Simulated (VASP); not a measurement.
# SrSi2Ag2 (I4/mmm) in VASP: a series of runs

Runs on SrSi2Ag2. Level: PBEsol. Tasks: single point.

Program: VASP 6.6.1. These are calculated values, not measurements. Logs are shortened: lines on timing, memory, paths and dates and some standing lists are left out, and cuts for length are marked.

## Step 1: The cell of the first run

It takes space group I4/mmm (No. 139, tetragonal). Conventional cell: a = 4.334 Å, b = 4.334 Å, c = 10.398 Å, α = 90.00°, β = 90.00°, γ = 90.00°. Sr (site symmetry 4/mmm) has 10 Si at 3.28 to 4.03 Å and 8 Ag at 3.38 Å and 4 Sr at 4.33 Å within 4.4 Å. Within 3.1 Å of Si (site symmetry 4mm) lie 1 Si at 2.34 Å and 4 Ag at 2.60 Å. Ag (site symmetry -4m2) has 4 Si at 2.60 Å and 4 Ag at 3.06 Å and 4 Sr at 3.38 Å within 3.4 Å.

## Step 2: Single point, PBEsol

The input, INCAR:

```
  ALGO = Fast
  EDIFF = 1E-6
  ENCUT = 520
  GGA = PS
  ISIF = 2
  ISMEAR = 0
  LASPH = T
  LCHARG = T
  LELF = T
  LREAL = F
  LVHAR = T
  LWAVE = F
  NBANDS = 28
  NELM = 100
  PREC = Accurate
  SIGMA = 0.1
```

The input, KPOINTS:

```
k-points
0
Gamma
  12 12 12
```

The input, POSCAR:

```
SrSi2Ag2
1.0
   -2.1669576613      2.1669576613      5.1988627565
    2.1669576613     -2.1669576613      5.1988627565
    2.1669576613      2.1669576613     -5.1988627565
Sr Si Ag
1 2 2
Direct
    0.0000000000      0.0000000000      0.0000000000
    0.3876142694      0.3876142694      0.0000000000
    0.6123857306      0.6123857306      0.0000000000
    0.7500000000      0.2500000000      0.5000000000
    0.2500000000      0.7500000000      0.5000000000
```

Potentials or basis: VASP PAW PBE potentials, release 64 (Sr_sv, Si, Ag).

Run with:

```sh
> cat potpaw_PBE.64/Sr_sv/POTCAR potpaw_PBE.64/Si/POTCAR potpaw_PBE.64/Ag/POTCAR > POTCAR
> mpirun -np 1 vasp_std > vasp.out
```

OUTCAR:

```text
EDIFF = 1E-6
   ENCUT = 520
   GGA = PS
   ISIF = 2
   ISMEAR = 0
   LASPH = T
   LREAL = F
   NELM = 100
   PREC = Accurate

 ion  position               nearest neighbor table
   1  0.000  0.000  0.000-   3 3.28   3 3.28   3 3.28   2 3.28   3 3.28   2 3.28   2 3.28   2 3.28
                             5 3.38   5 3.38   4 3.38   4 3.38   4 3.38   5 3.38   5 3.38   4 3.38
   2  0.388  0.388  0.000-   3 2.34   5 2.60   4 2.60   4 2.60   5 2.60   1 3.28   1 3.28   1 3.28
                             1 3.28   1 4.03
   3  0.612  0.612  0.000-   2 2.34   4 2.60   5 2.60   4 2.60   5 2.60   1 3.28   1 3.28   1 3.28
                             1 3.28   1 4.03
   4  0.750  0.250  0.500-   2 2.60   3 2.60   2 2.60   3 2.60   5 3.06   5 3.06   5 3.06   5 3.06
                             1 3.38   1 3.38   1 3.38   1 3.38
   5  0.250  0.750  0.500-   2 2.60   3 2.60   2 2.60   3 2.60   4 3.06   4 3.06   4 3.06   4 3.06
                             1 3.38   1 3.38   1 3.38   1 3.38

  LATTYP: Found a body centered tetragonal cell.
 ALAT       =     4.3339153226
 C/A-ratio  =     2.3991528996

  Lattice vectors:

 A1 = (  -2.1669576613,   2.1669576613,   5.1988627565)
 A2 = (   2.1669576613,  -2.1669576613,   5.1988627565)
 A3 = (   2.1669576613,   2.1669576613,  -5.1988627565)

Analysis of symmetry for initial positions (statically):
=====================================================================
 Subroutine PRICEL returns:
 Original cell was already a primitive cell.

 Routine SETGRP: Setting up the symmetry group for a
 body centered tetragonal supercell.

 Subroutine GETGRP returns: Found 16 space group operations
 (whereof 16 operations were pure point group operations)
 out of a pool of 16 trial point group operations.

The static configuration has the point symmetry D_4h.

Analysis of symmetry for dynamics (positions and initial velocities):
=====================================================================
 Subroutine PRICEL returns:
 Original cell was already a primitive cell.

 Routine SETGRP: Setting up the symmetry group for a
 body centered tetragonal supercell.

 Subroutine GETGRP returns: Found 16 space group operations
 (whereof 16 operations were pure point group operations)
 out of a pool of 16 trial point group operations.

The dynamic configuration has the point symmetry D_4h.

 Subroutine INISYM returns: Found 16 space group operations
 (whereof 16 operations are pure point group operations),
 and found     1 'primitive' translations

----------------------------------------------------------------------------------------

[... 98 lines left out ...]
   EDIFF  = 0.1E-05   stopping-criterion for ELM
   LREAL  =      F    real-space projection
   EDIFFG = 0.1E-04   stopping-criterion for IOM
   NSW    =      0    number of steps for IOM
   IBRION =     -1    ionic relax: 0-MD 1-quasi-New 2-CG
   NFREE  =      0    steps in history (QN), initial steepest desc. (CG)
   ISIF   =      2    stress and relaxation
   ISYM   =      2    0-nonsym 1-usesym 2-fastsym
   POTIM  = 0.5000    time-step for ionic-motion
   TEBEG  =    0.0;   TEEND  =   0.0 temperature during run
   PSTRESS=    0.0 pullay stress
   NELECT =      40.0000    total number of electrons
   NUPDOWN=      -1.0000    fix difference up-down
   EMIN   =  10.00;   EMAX   =-10.00  energy-range for DOS
   EFERMI =   0.00;   METHOD = LEGACY
   ISMEAR =     0;   SIGMA  =   0.10  broadening in eV -4-tet -1-fermi 0-gaus
   EFERMI_NEDOS =   21; number of points for ismear=-14 and -15
   IALGO  =     68    algorithm
   IMIX   =      4    mixing-type and parameters
     AMIX     =   0.40;   BMIX     =  1.00
     AMIX_MAG =   1.60;   BMIX_MAG =  1.00
  volume/ion in A,a.u.               =      19.53       131.79
  Fermi-wavevector in a.u.,A,eV,Ry     =   1.215827  2.297580 20.112610  1.478235
  Thomas-Fermi vector in A             =   2.351201
   LORBIT       =      0    0 simple, 1 ext, 2 COOP (PROOUT), +10 PAW based schemes
   GGA     = PS    functional components
   LHFCALC =     F    Hartree Fock is set to
   AEXX    =    0.0000 exact exchange contribution
   IVDW    =     0    specifies the selected vdW correction
   LEPSILON=     F    determine dielectric tensor
   LRPA    =     F    only Hartree local field effects (RPA)
 non-spin polarized calculation
 RMM-DIIS sequential band-by-band and
 Gauss-broadening in eV      SIGMA  =   0.10
  energy-cutoff  :      520.00
  volume of cell :       97.65
 maximum number of plane-waves:      2660
 NGX is ok and might be reduce to    48
   NGX = 23   NGY = 23   NGZ = 23

 number of electron      39.9999998 magnetization

 Free energy of the ion-electron system (eV)
  ---------------------------------------------------
  ext. energy  EPLUGINS =         0.00000000
  ---------------------------------------------------
  free energy    TOTEN  =       -21.73790538 eV

  energy without entropy =      -21.73163792  energy(sigma->0) =      -21.73477165

 E-fermi :   6.5925     XC(G=0): -10.8728

 val. band max:        6.5779772085   @ k =  -0.4167   0.4167   0.1667
 cond. band min:       6.5952471781   @ k =   0.1667   0.0833   0.0833
 fundamental gap:      0.0172699695
 Fermi energy:         6.5924915507

 k-point     1 :       0.0000    0.0000    0.0000
  band No.  band energies     occupation
      1     -28.0345      2.00000
      2     -10.2062      2.00000
      3     -10.1165      2.00000
      4     -10.1165      2.00000
      5      -3.5350      2.00000
      6      -1.0449      2.00000
[... 733 lines left out ...]
     27      12.1434      0.00000
     28      12.8232      0.00000

 [... further k-points ...]
[... 5 lines left out ...]
  --------------------------------------------------------------------------------------
  -------------------------------------------------------------------------------------
  Total        0.0419412      0.0419412      0.0700420      0.0000000      0.0000000     -0.0000000
  in kB        0.6881479      0.6881479      1.1492113      0.0000000      0.0000000     -0.0000000
  external PRESSURE =       0.8418357 kB  Pullay stress =       0.0000000 kB

 VOLUME and BASIS-vectors are now :
 -----------------------------------------------------------------------------
  energy-cutoff  :      520.00
  volume of cell :       97.65
      direct lattice vectors                 reciprocal lattice vectors
    -2.166957661  2.166957661  5.198862756     0.000000000  0.230738241  0.096174880
     2.166957661 -2.166957661  5.198862756     0.230738241  0.000000000  0.096174880
     2.166957661  2.166957661 -5.198862756     0.230738241  0.230738241  0.000000000

 POSITION                                       TOTAL-FORCE (eV/Angst)
 -----------------------------------------------------------------------------------
      0.00000      0.00000      0.00000         0.000000      0.000000      0.000000
      0.00000      0.00000      4.03031        -0.000000     -0.000000     -0.010470
      0.00000      0.00000      6.36742        -0.000000     -0.000000      0.010470
     -0.00000      2.16696      2.59943         0.000000      0.000000      0.000000
      2.16696     -0.00000      2.59943         0.000000      0.000000      0.000000
 -----------------------------------------------------------------------------------
    total drift:                                0.000000     -0.000000      0.000000

  FREE ENERGIE OF THE ION-ELECTRON SYSTEM (eV)
  ---------------------------------------------------
  free  energy   TOTEN  =       -21.7379053787 eV

  energy  without entropy=      -21.7316379169  energy(sigma->0) =      -21.73477165
```

OSZICAR:

```text
N       E                     dE             d eps       ncg     rms          rms(c)
DAV:   1     0.207876330640E+03    0.20788E+03   -0.19335E+04  9128   0.134E+03
DAV:   2    -0.149450661375E+02   -0.22282E+03   -0.21505E+03  9808   0.279E+02
DAV:   3    -0.242814181641E+02   -0.93364E+01   -0.92473E+01 12840   0.518E+01
DAV:   4    -0.245236282500E+02   -0.24221E+00   -0.24176E+00 13172   0.671E+00
DAV:   5    -0.245268377787E+02   -0.32095E-02   -0.32092E-02 11892   0.747E-01    0.267E+01
RMM:   6    -0.220045646459E+02    0.25223E+01   -0.16104E+01  9323   0.202E+01    0.140E+01
RMM:   7    -0.217582012436E+02    0.24636E+00   -0.13515E+00  9746   0.658E+00    0.675E+00
RMM:   8    -0.217410024702E+02    0.17199E-01   -0.10134E-01 11582   0.193E+00    0.135E+00
RMM:   9    -0.217365378074E+02    0.44647E-02   -0.57981E-02 11776   0.129E+00    0.234E-01
RMM:  10    -0.217374399898E+02   -0.90218E-03   -0.12255E-02 12905   0.492E-01    0.132E-01
RMM:  11    -0.217377726727E+02   -0.33268E-03   -0.38544E-03 14470   0.246E-01    0.661E-02
RMM:  12    -0.217378561056E+02   -0.83433E-04   -0.87317E-04 14129   0.122E-01    0.328E-02
RMM:  13    -0.217378888794E+02   -0.32774E-04   -0.33775E-04 15170   0.631E-02    0.132E-02
RMM:  14    -0.217379000162E+02   -0.11137E-04   -0.95568E-05 14482   0.301E-02    0.571E-03
RMM:  15    -0.217379035797E+02   -0.35635E-05   -0.29905E-05 12696   0.172E-02    0.207E-03
RMM:  16    -0.217379048516E+02   -0.12719E-05   -0.11124E-05 10745   0.101E-02    0.185E-03
RMM:  17    -0.217379053787E+02   -0.52715E-06   -0.40680E-06  9656   0.718E-03
   1 F= -.21737905E+02 E0= -.21734772E+02  d E =-.626746E-02
```

stdout:

```text
POSCAR found type information on POSCAR SrSiAg
 POSCAR found :  3 types and       5 ions
 scaLAPACK will be used
 -----------------------------------------------------------------------------
|                                                                             |
|                                                                             |
|     You enforced a specific xc type in the INCAR file but a different       |
[... 33 lines left out ...]
WARNING in EDDRMM: call to ZHEGV failed, returncode =   6  3     11
WARNING in EDDRMM: call to ZHEGV failed, returncode =   6  3     15
WARNING in EDDRMM: call to ZHEGV failed, returncode =   6  3     15
WARNING in EDDRMM: call to ZHEGV failed, returncode =   6  3     14
WARNING in EDDRMM: call to ZHEGV failed, returncode =   6  3     13
WARNING in EDDRMM: call to ZHEGV failed, returncode =   8  4     27
WARNING in EDDRMM: call to ZHEGV failed, returncode =   6  3      7
```

Run time: 8.9 min. Hardware: 1 thread of AMD EPYC 9R45 (Zen 5), shared host; peak memory 0.61 GiB.

What came out:

```yaml
Free_energy: -21.7379 eV
Pressure: 0.1 GPa
Largest_force: 0.010 eV/Å
Band_gap_on_the_k_mesh: zero (bands 20 and 21 overlap by 2.97 eV)
```

Forces on the atoms (eV/Å):
```
Sr   0.000  0.000  0.000
Si   0.000  0.000 -0.010
Si   0.000  0.000  0.010
Ag   0.000  0.000  0.000
Ag   0.000  0.000  0.000
```

Levels at points of the mesh, in eV from the Fermi level:
```tsv
k point	band 16	band 17	band 18	band 19	band 20	band 21	band 22	band 23	band 24	band 25
(0.00, 0.00, 0.00)	-3.75	-3.59	-1.00	-1.00	0.60	0.64	0.64	2.98	3.49	4.14
(0.50, 0.00, 0.00)	-4.92	-3.76	-2.71	-0.77	0.58	1.62	1.86	3.12	3.33	3.44
(0.50, 0.50, 0.00)	-4.07	-2.92	-2.47	-2.17	-2.05	-0.96	2.56	3.35	3.78	5.24
(0.50, 0.50, 0.50)	-3.75	-1.40	-1.40	-0.13	0.62	2.56	2.64	2.91	2.91	3.94
```

Caveat: the PAW data sets were made with another functional, which shifts forces and pressure a little.

(Continued in part 2 of 2.)

The gap in the log of VASP goes by the Fermi energy; the results here count the filled bands.